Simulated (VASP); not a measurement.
# CsK2AlF6 (Fm-3m) in VASP: notebook, part 2 of 2

VASP 6.6.1.

### 5 Relaxation of cell and atoms, PBEsol

This run uses another cell than the first one, of 19.61 Å³/atom.

Contents of INCAR:

```
PREC = Accurate ; ENCUT = 600
EDIFF = 1E-6 ; ISMEAR = 0
SIGMA = 0.02 ; LREAL = F
LASPH = T ; NELM = 80
ALGO = Normal ; ISIF = 3
LWAVE = F ; LCHARG = F
GGA = PS ; IBRION = 2
NSW = 100 ; EDIFFG = -0.005
```

Contents of KPOINTS:

```
Automatic mesh
0
Gamma
  4 4 4
```

Contents of POSCAR:

```
CsK2AlF6
1.0
    0.0000000000      4.6115110000      4.6115110000
    4.6115110000      0.0000000000      4.6115110000
    4.6115110000      4.6115110000      0.0000000000
K Cs Al F
2 1 1 6
Direct
    0.7500000000      0.7500000000      0.7500000000
    0.2500000000      0.2500000000      0.2500000000
    0.5000000000      0.5000000000      0.5000000000
    0.0000000000      0.0000000000      0.0000000000
    0.8007970000      0.1992030000      0.1992030000
    0.1992030000      0.1992030000      0.8007970000
    0.1992030000      0.8007970000      0.8007970000
    0.1992030000      0.8007970000      0.1992030000
    0.8007970000      0.1992030000      0.8007970000
    0.8007970000      0.8007970000      0.1992030000
```

Potentials or basis: VASP PAW PBE potentials, release 64 (K_sv, Cs_sv, Al, F).

On the command line:

```console
cat potpaw_PBE.64/K_sv/POTCAR potpaw_PBE.64/Cs_sv/POTCAR potpaw_PBE.64/Al/POTCAR potpaw_PBE.64/F/POTCAR > POTCAR
mpirun -np 1 vasp_std > vasp.out
```

OUTCAR:

```text
PREC = Accurate
   ENCUT = 600
   EDIFF = 1E-6
   ISMEAR = 0
   LREAL = F
   LASPH = T
   NELM = 80
   ISIF = 3
   GGA = PS
   IBRION = 2
   NSW = 100
   EDIFFG = -0.005

 ion  position               nearest neighbor table
   1  0.750  0.750  0.750-
   2  0.250  0.250  0.250-
   3  0.500  0.500  0.500-
   4  0.000  0.000  0.000-   5 1.84   6 1.84   7 1.84   8 1.84   9 1.84  10 1.84
   5  0.801  0.199  0.199-   4 1.84
   6  0.199  0.199  0.801-   4 1.84
   7  0.199  0.801  0.801-   4 1.84
   8  0.199  0.801  0.199-   4 1.84
   9  0.801  0.199  0.801-   4 1.84
  10  0.801  0.801  0.199-   4 1.84

  LATTYP: Found a face centered cubic cell.
 ALAT       =     9.2230220000

  Lattice vectors:

 A1 = (   0.0000000000,   4.6115110000,   4.6115110000)
 A2 = (   4.6115110000,   0.0000000000,   4.6115110000)
 A3 = (   4.6115110000,   4.6115110000,   0.0000000000)

Analysis of symmetry for initial positions (statically):
=====================================================================
 Subroutine PRICEL returns:
 Original cell was already a primitive cell.

[... 155 lines left out ...]
  volume of cell :      196.14
 maximum number of plane-waves:      6620
 NGX is ok and might be reduce to    54
   NGX = 27   NGY = 27   NGZ = 27

--------------------------------------- Ionic step        1  -------------------------------------------

 number of electron      71.9999997 magnetization

 Free energy of the ion-electron system (eV)
  ---------------------------------------------------
  ext. energy  EPLUGINS =         0.00000000
  ---------------------------------------------------
  free energy    TOTEN  =       -49.73855591 eV

  energy without entropy =      -49.73855591  energy(sigma->0) =      -49.73855591

------------------------ aborting loop because EDIFF is reached ----------------------------------------

  FORCE on cell =-STRESS in cart. coord.  units (eV):
  Direction    XX          YY          ZZ          XY          YZ          ZX
  --------------------------------------------------------------------------------------
  -------------------------------------------------------------------------------------
  Total       -2.4057883     -2.4057883     -2.4057883      0.0000000     -0.0000000      0.0000000
  in kB      -19.6520675    -19.6520675    -19.6520675      0.0000000     -0.0000000      0.0000000
  external PRESSURE =     -19.6520675 kB  Pullay stress =       0.0000000 kB
[... 251 lines left out ...]
--------------------------------------- Ionic step        7  -------------------------------------------

 number of electron      72.0000018 magnetization

 Free energy of the ion-electron system (eV)
  ---------------------------------------------------
  ext. energy  EPLUGINS =         0.00000000
  ---------------------------------------------------
  free energy    TOTEN  =       -49.80171774 eV

  energy without entropy =      -49.80171774  energy(sigma->0) =      -49.80171774

 E-fermi :  -1.9198     XC(G=0):  -8.5445

 val. band max:       -2.0766549744   @ k =   0.0000   0.0000   0.0000
 cond. band min:       3.7022571344   @ k =   0.0000   0.0000   0.0000
 fundamental gap:      5.7789121088
 Fermi energy:        -1.9198344921

 k-point     1 :       0.0000    0.0000    0.0000
  band No.  band energies     occupation
      1     -29.1823      2.00000
      2     -29.1746      2.00000
      3     -22.4048      2.00000
      4     -21.6992      2.00000
      5     -21.6992      2.00000
      6     -21.6992      2.00000
[... 394 lines left out ...]
  FREE ENERGIE OF THE ION-ELECTRON SYSTEM (eV)
  ---------------------------------------------------
  free  energy   TOTEN  =       -49.8017177402 eV

  energy  without entropy=      -49.8017177402  energy(sigma->0) =      -49.80171774

 reached required accuracy - stopping structural energy minimisation
```

OSZICAR:

```text
N       E                     dE             d eps       ncg     rms          rms(c)
DAV:   1     0.638044053523E+03    0.63804E+03   -0.39702E+04   696   0.171E+03
DAV:   2    -0.802092585797E+01   -0.64606E+03   -0.63355E+03   910   0.413E+02
DAV:   3    -0.521210956000E+02   -0.44100E+02   -0.44005E+02   792   0.109E+02
[... 59 lines left out ...]
DAV:   1    -0.498021815246E+02   -0.47960E-03   -0.10899E-02   702   0.654E-01    0.167E-01
DAV:   2    -0.498017534034E+02    0.42812E-03   -0.20174E-03   735   0.244E-01    0.331E-02
DAV:   3    -0.498017260638E+02    0.27340E-04   -0.54136E-05   844   0.428E-02    0.193E-02
DAV:   4    -0.498017186585E+02    0.74053E-05   -0.29795E-05   895   0.236E-02    0.134E-02
DAV:   5    -0.498017177402E+02    0.91831E-06   -0.28505E-06   681   0.101E-02
   7 F= -.49801718E+02 E0= -.49801718E+02  d E =-.163807E-04
```

It took 3.6 min on 1 thread of Intel Xeon 6975P-C (Granite Rapids), shared host; peak memory 0.48 GiB.

What came out:

* Free energy: -49.8017 eV
* Relaxed volume: 18.57 Å³/atom
* Relaxed cell: a = 6.404 Å, b = 6.404 Å, c = 6.404 Å, α = 60.00°, β = 60.00°, γ = 60.00°
* Space group after relaxing (to 0.1 Å): Fm-3m (No. 225)
* Energy gained by relaxing: 6.3 meV/atom
* Ionic steps: 7
* Pressure after relaxing: 0.0 GPa
* Band gap on the k mesh: 5.78 eV

The path:
```
step  energy change (eV)  largest force (eV/Å)  pressure (GPa)  volume (Å³)
   1              0.0000                0.1131           -1.97       196.14
   2             -0.0452                0.2613           -0.23       189.39
   3             -0.0452                0.2642           -0.21       189.33
   4             -0.0602                0.1121           -0.07       187.07
   5             -0.0631                0.0028            0.04       185.49
   6             -0.0631                0.0079            0.03       185.56
   7             -0.0632                0.0015           -0.01       185.72
```

Final structure:
```
K Cs Al F
1.0
     0.00000    4.52835    4.52835
     4.52835    0.00000    4.52835
     4.52835    4.52835    0.00000
K Cs Al F
2 1 1 6
Direct
  0.75000 0.75000 0.75000
  0.25000 0.25000 0.25000
  0.50000 0.50000 0.50000
  0.00000 0.00000 0.00000
  0.79928 0.20072 0.20072
  0.20072 0.20072 0.79928
  0.20072 0.79928 0.79928
  0.20072 0.79928 0.20072
  0.79928 0.20072 0.79928
  0.79928 0.79928 0.20072
```

Caveat: the PAW data sets were made with another functional, which shifts forces and pressure a little; spin-orbit coupling is left out, which moves the levels of the heavy elements.

### 6 The runs side by side

| task | level | potentials or basis | cell | k mesh | cutoff (eV) | smearing | gap on the mesh (eV) | pressure (GPa) | largest force (eV/Å) |
| --- | --- | --- | --- | --- | --- | --- | --- | --- | --- |
| single point | PBEsol | VASP PAW PBE potentials, release 64 (K_sv, Cs_sv, Al, F) | a = 6.411 Å, angles 60.0°, 10 atoms | 4 × 4 × 4 | 520 | gaussian 0.02 eV | 5.76 | 0.0 | 0.02 |
| single point | PBEsol | VASP PAW PBE potentials, release 64 (K_sv, Cs_sv, Al, F) | a = 6.411 Å, angles 60.0°, 10 atoms | 6 × 6 × 6 | 520 | gaussian 0.05 eV | 5.76 | 0.0 | 0.02 |
| single point | LDA | VASP PAW LDA potentials, release 64 (K_sv, Cs_sv, Al, F) | a = 6.411 Å, angles 60.0°, 10 atoms | 6 × 6 × 6 | 520 | gaussian 0.05 eV | 5.50 | -2.7 | 0.17 |
| relaxation of cell and atoms | PBEsol | VASP PAW PBE potentials, release 64 (K_sv, Cs_sv, Al, F) | relaxed from a = 6.522 Å, angles 60.0°, 10 atoms | 4 × 4 × 4 | 600 | gaussian 0.02 eV | 5.78 | 0.0 | - |

Alike in all rows: no spin polarisation.

Caveats: spin-orbit coupling is left out, which moves the levels of the heavy elements; the PAW data sets were made with another functional, which shifts forces and pressure a little (at least some runs).

Absolute energies hang on the potentials; compare differences alone.
